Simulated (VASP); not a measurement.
# ZrPbO3 (P4/mmm) in VASP: notebook

Runs on ZrPbO3. Level: PBEsol. Tasks: single point.

All numbers are computed with VASP 6.6.1; they aren't measurements. Logs are shortened: lines on timing, memory, paths and dates and some standing lists are left out, and cuts for length are marked.

**1. The cell of the first run**

Symmetry: P4/mmm, No. 123, tetragonal system. Conventional cell: a = 4.649 Å, b = 4.649 Å, c = 3.287 Å, α = 90.00°, β = 90.00°, γ = 90.00°. Zr (site symmetry 4/mmm) has 2 O at 1.64 Å within 2.2 Å. Pb (site symmetry 4/mmm) has 12 O at 2.85 to 3.29 Å and 2 Pb at 3.29 Å and 8 Zr at 3.67 Å within 3.8 Å. O (site symmetry mmm) has 2 Zr at 2.32 Å and 4 Pb at 2.85 Å and 4 O at 2.85 Å within 3.1 Å. O (site symmetry 4/mmm) has 2 Zr at 1.64 Å within 2.2 Å.

**2. Single point, PBEsol**

Contents of INCAR:

```
SYSTEM = ZrPbO3
ALGO = Normal ; EDIFF = 1E-7
ENCUT = 520 ; GGA = PS
ISIF = 2 ; ISMEAR = 0
LASPH = .True. ; LCHARG = .False.
LREAL = .False. ; LWAVE = .False.
NBANDS = 30 ; NELM = 60
PREC = Accurate ; SIGMA = 0.05
```

Contents of KPOINTS:

```
k-points
0
Gamma
  8 8 8
  0 0 0
```

Contents of POSCAR:

```
ZrPbO3
1.0
    4.6486716430      0.0000000000      0.0000000000
    0.0000000000      4.6486716430      0.0000000000
    0.0000000000      0.0000000000      3.2866108516
Zr Pb O
1 1 3
Direct
    0.0000000000      0.0000000000      0.0000000000
    0.5000000000      0.5000000000      0.5000000000
    0.5000000000      0.0000000000      0.0000000000
    0.0000000000      0.0000000000      0.5000000000
    0.0000000000      0.5000000000      0.0000000000
```

Potentials or basis: VASP PAW PBE potentials, release 64 (Zr_sv, Pb_d, O).

The run is started by

```bash
$ cat potpaw_PBE.64/Zr_sv/POTCAR potpaw_PBE.64/Pb_d/POTCAR potpaw_PBE.64/O/POTCAR > POTCAR
$ mpirun -np 1 vasp_std > vasp.out
```

OUTCAR:

```text
SYSTEM = ZrPbO3
   EDIFF = 1E-7
   ENCUT = 520
   GGA = PS
   ISIF = 2
   ISMEAR = 0
   LASPH = .True.
   LREAL = .False.
   NELM = 60
   PREC = Accurate

 ion  position               nearest neighbor table
   1  0.000  0.000  0.000-   4 1.64   4 1.64   5 2.32   3 2.32   5 2.32   3 2.32   2 3.67   2 3.67
                             2 3.67   2 3.67   2 3.67   2 3.67   2 3.67   2 3.67
   2  0.500  0.500  0.500-   3 2.85   5 2.85   3 2.85   5 2.85   3 2.85   3 2.85   5 2.85   5 2.85
                             1 3.67   1 3.67   1 3.67   1 3.67   1 3.67   1 3.67   1 3.67   1 3.67
   3  0.500  0.000  0.000-   1 2.32   1 2.32   2 2.85   2 2.85   2 2.85   2 2.85
   4  0.000  0.000  0.500-   1 1.64   1 1.64
   5  0.000  0.500  0.000-   1 2.32   1 2.32   2 2.85   2 2.85   2 2.85   2 2.85

  LATTYP: Found a simple tetragonal cell.
 ALAT       =     4.6486716430
 C/A-ratio  =     0.7070000000

  Lattice vectors:

 A1 = (   4.6486716430,   0.0000000000,   0.0000000000)
 A2 = (   0.0000000000,   4.6486716430,   0.0000000000)
 A3 = (   0.0000000000,   0.0000000000,   3.2866108516)

Analysis of symmetry for initial positions (statically):
=====================================================================
 Subroutine PRICEL returns:
 Original cell was already a primitive cell.

 Routine SETGRP: Setting up the symmetry group for a
 simple tetragonal supercell.

 Subroutine GETGRP returns: Found 16 space group operations
 (whereof 16 operations were pure point group operations)
 out of a pool of 16 trial point group operations.

The static configuration has the point symmetry D_4h.

Analysis of symmetry for dynamics (positions and initial velocities):
=====================================================================
 Subroutine PRICEL returns:
 Original cell was already a primitive cell.

 Routine SETGRP: Setting up the symmetry group for a
 simple tetragonal supercell.

 Subroutine GETGRP returns: Found 16 space group operations
 (whereof 16 operations were pure point group operations)
 out of a pool of 16 trial point group operations.

The dynamic configuration has the point symmetry D_4h.

 Subroutine INISYM returns: Found 16 space group operations
 (whereof 16 operations are pure point group operations),
 and found     1 'primitive' translations

----------------------------------------------------------------------------------------

                                     Primitive cell

  volume of cell :      71.0241

[... 90 lines left out ...]
   LSORBIT =      F    spin-orbit coupling
   LASPH  =      T    aspherical Exc in radial PAW
   ENCUT  =  520.0 eV  38.22 Ry    6.18 a.u.   8.64  8.64  6.11*2*pi/ulx,y,z
   NELM   =     60;   NELMIN=  2; NELMDL= -5     # of ELM steps
   EDIFF  = 0.1E-06   stopping-criterion for ELM
   LREAL  =      F    real-space projection
   EDIFFG = 0.1E-05   stopping-criterion for IOM
   NSW    =      0    number of steps for IOM
   IBRION =     -1    ionic relax: 0-MD 1-quasi-New 2-CG
   NFREE  =      0    steps in history (QN), initial steepest desc. (CG)
   ISIF   =      2    stress and relaxation
   ISYM   =      2    0-nonsym 1-usesym 2-fastsym
   POTIM  = 0.5000    time-step for ionic-motion
   TEBEG  =    0.0;   TEEND  =   0.0 temperature during run
   PSTRESS=    0.0 pullay stress
   NELECT =      44.0000    total number of electrons
   NUPDOWN=      -1.0000    fix difference up-down
   EMIN   =  10.00;   EMAX   =-10.00  energy-range for DOS
   EFERMI =   0.00;   METHOD = LEGACY
   ISMEAR =     0;   SIGMA  =   0.05  broadening in eV -4-tet -1-fermi 0-gaus
   EFERMI_NEDOS =   21; number of points for ismear=-14 and -15
   IALGO  =     38    algorithm
   IMIX   =      4    mixing-type and parameters
     AMIX     =   0.40;   BMIX     =  1.00
     AMIX_MAG =   1.60;   BMIX_MAG =  1.00
  volume/ion in A,a.u.               =      14.20        95.86
  Fermi-wavevector in a.u.,A,eV,Ry     =   1.395587  2.637278 26.499581  1.947664
  Thomas-Fermi vector in A             =   2.519025
   LORBIT       =      0    0 simple, 1 ext, 2 COOP (PROOUT), +10 PAW based schemes
   GGA     = PS    functional components
   LHFCALC =     F    Hartree Fock is set to
   AEXX    =    0.0000 exact exchange contribution
   IVDW    =     0    specifies the selected vdW correction
   LEPSILON=     F    determine dielectric tensor
   LRPA    =     F    only Hartree local field effects (RPA)
 non-spin polarized calculation
 Gauss-broadening in eV      SIGMA  =   0.05
  energy-cutoff  :      520.00
  volume of cell :       71.02
 maximum number of plane-waves:      1944
 NGX is ok and might be reduce to    36
   NGX = 17   NGY = 17   NGZ = 13

 number of electron      44.0000008 magnetization

 Free energy of the ion-electron system (eV)
  ---------------------------------------------------
  ext. energy  EPLUGINS =         0.00000000
  ---------------------------------------------------
  free energy    TOTEN  =       -34.23124415 eV

  energy without entropy =      -34.22770686  energy(sigma->0) =      -34.22947551

 E-fermi :   7.6627     XC(G=0): -11.2290

 val. band max:        7.5935073549   @ k =   0.1250   0.0000   0.3750
 cond. band min:       7.6718702118   @ k =   0.1250   0.0000   0.0000
 fundamental gap:      0.0783628569
 Fermi energy:         7.6626774316

 k-point     1 :       0.0000    0.0000    0.0000
  band No.  band energies     occupation
      1     -41.7692      2.00000
      2     -21.7694      2.00000
      3     -19.6377      2.00000
      4     -19.6377      2.00000
      5     -13.8063      2.00000
      6     -10.5732      2.00000
[... 781 lines left out ...]
     29      12.7339      0.00000
     30      15.2374      0.00000

 [... further k-points ...]
[... 5 lines left out ...]
  --------------------------------------------------------------------------------------
  -------------------------------------------------------------------------------------
  Total       -8.0591674     -8.0591674     62.9039180      0.0000000     -0.0000000      0.0000000
  in kB     -181.8003577   -181.8003577   1418.9995320      0.0000000     -0.0000000      0.0000000
  external PRESSURE =     351.7996056 kB  Pullay stress =       0.0000000 kB

 VOLUME and BASIS-vectors are now :
 -----------------------------------------------------------------------------
  energy-cutoff  :      520.00
  volume of cell :       71.02
      direct lattice vectors                 reciprocal lattice vectors
     4.648671643  0.000000000  0.000000000     0.215115215  0.000000000  0.000000000
     0.000000000  4.648671643  0.000000000     0.000000000  0.215115215  0.000000000
     0.000000000  0.000000000  3.286610852     0.000000000  0.000000000  0.304264802

 POSITION                                       TOTAL-FORCE (eV/Angst)
 -----------------------------------------------------------------------------------
      0.00000      0.00000      0.00000         0.000000      0.000000      0.000000
      2.32434      2.32434      1.64331         0.000000      0.000000      0.000000
      2.32434      0.00000      0.00000         0.000000      0.000000      0.000000
      0.00000      0.00000      1.64331         0.000000      0.000000      0.000000
      0.00000      2.32434      0.00000         0.000000      0.000000      0.000000
 -----------------------------------------------------------------------------------
    total drift:                                0.000000      0.000000     -0.000000

  FREE ENERGIE OF THE ION-ELECTRON SYSTEM (eV)
  ---------------------------------------------------
  free  energy   TOTEN  =       -34.2312441512 eV

  energy  without entropy=      -34.2277068594  energy(sigma->0) =      -34.22947551
```

OSZICAR:

```text
N       E                     dE             d eps       ncg     rms          rms(c)
DAV:   1     0.537660444130E+03    0.53766E+03   -0.23081E+04  4506   0.170E+03
DAV:   2     0.197474156282E+02   -0.51791E+03   -0.48669E+03  4932   0.475E+02
DAV:   3    -0.390726499550E+02   -0.58820E+02   -0.57195E+02  5734   0.165E+02
DAV:   4    -0.423733656590E+02   -0.33007E+01   -0.32863E+01  7268   0.347E+01
DAV:   5    -0.424568780340E+02   -0.83512E-01   -0.83443E-01  5788   0.471E+00    0.602E+01
DAV:   6    -0.345307976441E+02    0.79261E+01   -0.37896E+01  5536   0.404E+01    0.237E+01
DAV:   7    -0.344901120984E+02    0.40686E-01   -0.54503E+00  5738   0.157E+01    0.147E+01
DAV:   8    -0.342981064922E+02    0.19201E+00   -0.11906E+00  5768   0.850E+00    0.623E+00
DAV:   9    -0.342318287628E+02    0.66278E-01   -0.20095E-01  5666   0.360E+00    0.740E-01
DAV:  10    -0.342314906933E+02    0.33807E-03   -0.19765E-02  5820   0.127E+00    0.293E-01
DAV:  11    -0.342316144510E+02   -0.12376E-03   -0.56711E-03  5948   0.932E-01    0.180E-01
DAV:  12    -0.342312705673E+02    0.34388E-03   -0.14086E-03  5718   0.398E-01    0.340E-02
DAV:  13    -0.342312496047E+02    0.20963E-04   -0.13749E-04  5882   0.104E-01    0.277E-02
DAV:  14    -0.342312447769E+02    0.48278E-05   -0.14377E-05  6598   0.340E-02    0.818E-03
DAV:  15    -0.342312442248E+02    0.55216E-06   -0.29952E-06  6050   0.190E-02    0.549E-03
DAV:  16    -0.342312441512E+02    0.73586E-07   -0.50266E-07  5292   0.473E-03
   1 F= -.34231244E+02 E0= -.34229476E+02  d E =-.353729E-02
```

Wall time 2.4 min (1 thread of Intel Xeon 6975P-C, shared host); peak memory 0.29 GiB.

What came out:

```yaml
Free_energy: -34.2312 eV
Pressure: 35.2 GPa
Band_gap_on_the_k_mesh: zero (band 22 reaches 7.67 eV, above the bottom of band 23 at 6.04 eV)
```

Caveat: the PAW data sets were made with another functional, which shifts forces and pressure a little; spin-orbit coupling is left out, which moves the levels of the heavy elements.

**3. Single point, PBEsol**

Contents of INCAR:

```
SYSTEM = ZrPbO3
  PREC = Accurate
  ENCUT = 520
  EDIFF = 1E-6
  ISMEAR = 0
  SIGMA = 0.05
  LREAL = .False.
  LASPH = .True.
  NELM = 100
  ALGO = Normal
  ISIF = 2
  LWAVE = .False.
  LCHARG = .False.
  GGA = PS
  NBANDS = 30
```

Contents of KPOINTS:

```
regular mesh
0
Gamma
  8 8 8
  0 0 0
```

Edit POSCAR of step 2 so:

```diff
@@ -2,5 +2,5 @@
 1.0
-    4.6486716430      0.0000000000      0.0000000000
-    0.0000000000      4.6486716430      0.0000000000
-    0.0000000000      0.0000000000      3.2866108516
+    4.4988737726      0.0000000000      0.0000000000
+    0.0000000000      4.4988737726      0.0000000000
+    0.0000000000      0.0000000000      3.5091215426
 Zr Pb O
```

Potentials or basis: VASP PAW PBE potentials, release 64 (Zr_sv, Pb_d, O).

The run is started by

```bash
$ cat potpaw_PBE.64/Zr_sv/POTCAR potpaw_PBE.64/Pb_d/POTCAR potpaw_PBE.64/O/POTCAR > POTCAR
$ mpirun -np 1 vasp_std > vasp.out
```

Run time: 2.7 min. Hardware: 1 thread of Intel Xeon 6975P-C, shared host; peak memory 0.29 GiB.

Results (log left out):

```
Free energy            : -38.0100 eV
Pressure               : 19.3 GPa
Band gap on the k mesh : zero (band 22 reaches 6.82 eV, above the bottom of band 23 at 6.39 eV)
```

Stress tensor (GPa, compression positive):
```
-14.03   0.00   0.00
  0.00 -14.03   0.00
  0.00   0.00  85.86
```

Levels at points of the mesh, in eV from the Fermi level:
| k point | band 18 | band 19 | band 20 | band 21 | band 22 | band 23 | band 24 | band 25 | band 26 | band 27 |
| --- | --- | --- | --- | --- | --- | --- | --- | --- | --- | --- |
| (0.00, 0.00, 0.00) | -2.61 | -2.10 | -2.10 | -1.89 | -0.05 | 1.86 | 2.58 | 2.58 | 4.63 | 4.63 |
| (0.50, 0.00, 0.00) | -2.75 | -2.21 | -2.02 | -1.46 | -0.06 | 1.15 | 2.58 | 2.94 | 3.69 | 5.32 |
| (0.50, 0.50, 0.00) | -2.47 | -2.47 | -1.83 | -1.64 | -0.07 | 2.02 | 2.02 | 3.80 | 3.80 | 4.44 |
| (0.00, 0.00, 0.50) | -3.04 | -2.72 | -2.08 | -2.08 | -1.18 | -0.48 | 2.21 | 3.11 | 3.11 | 4.99 |
| (0.50, 0.00, 0.50) | -4.13 | -3.91 | -3.18 | -2.49 | -1.46 | 1.95 | 2.43 | 3.70 | 3.85 | 5.70 |
| (0.50, 0.50, 0.50) | -4.44 | -4.35 | -2.24 | -2.24 | -1.85 | 3.16 | 4.62 | 4.62 | 4.67 | 7.56 |

Caveat: the PAW data sets were made with another functional, which shifts forces and pressure a little; spin-orbit coupling is left out, which moves the levels of the heavy elements.

**4. Single point, PBEsol**

Contents of INCAR:

```
SYSTEM = ZrPbO3
  PREC = Accurate
  ENCUT = 520
  EDIFF = 1E-6
  ISMEAR = 0
  SIGMA = 0.05
  LREAL = .FALSE.
  LASPH = .TRUE.
  NELM = 80
  ALGO = Normal
  ISIF = 2
  LWAVE = .FALSE.
  LCHARG = .FALSE.
  GGA = PS
  NBANDS = 30
```

Contents of KPOINTS:

```
regular mesh
0
G
  8 8 8
  0 0 0
```

Edit POSCAR of step 3 so:

```diff
@@ -2,5 +2,5 @@
 1.0
-    4.4988737726      0.0000000000      0.0000000000
-    0.0000000000      4.4988737726      0.0000000000
-    0.0000000000      0.0000000000      3.5091215426
+    4.7807667661      0.0000000000      0.0000000000
+    0.0000000000      4.7807667661      0.0000000000
+    0.0000000000      0.0000000000      3.1074983980
 Zr Pb O
```

The run is started by

```bash
$ cat potpaw_PBE.64/Zr_sv/POTCAR potpaw_PBE.64/Pb_d/POTCAR potpaw_PBE.64/O/POTCAR > POTCAR
$ mpirun -np 1 vasp_std > vasp.out
```

Run time: 2.2 min. Hardware: 1 thread of Intel Xeon 6975P-C, shared host; peak memory 0.29 GiB.

The run converged, but its numbers aren't listed here, since they failed a check.

Caveat: the PAW data sets were made with another functional, which shifts forces and pressure a little; spin-orbit coupling is left out, which moves the levels of the heavy elements.
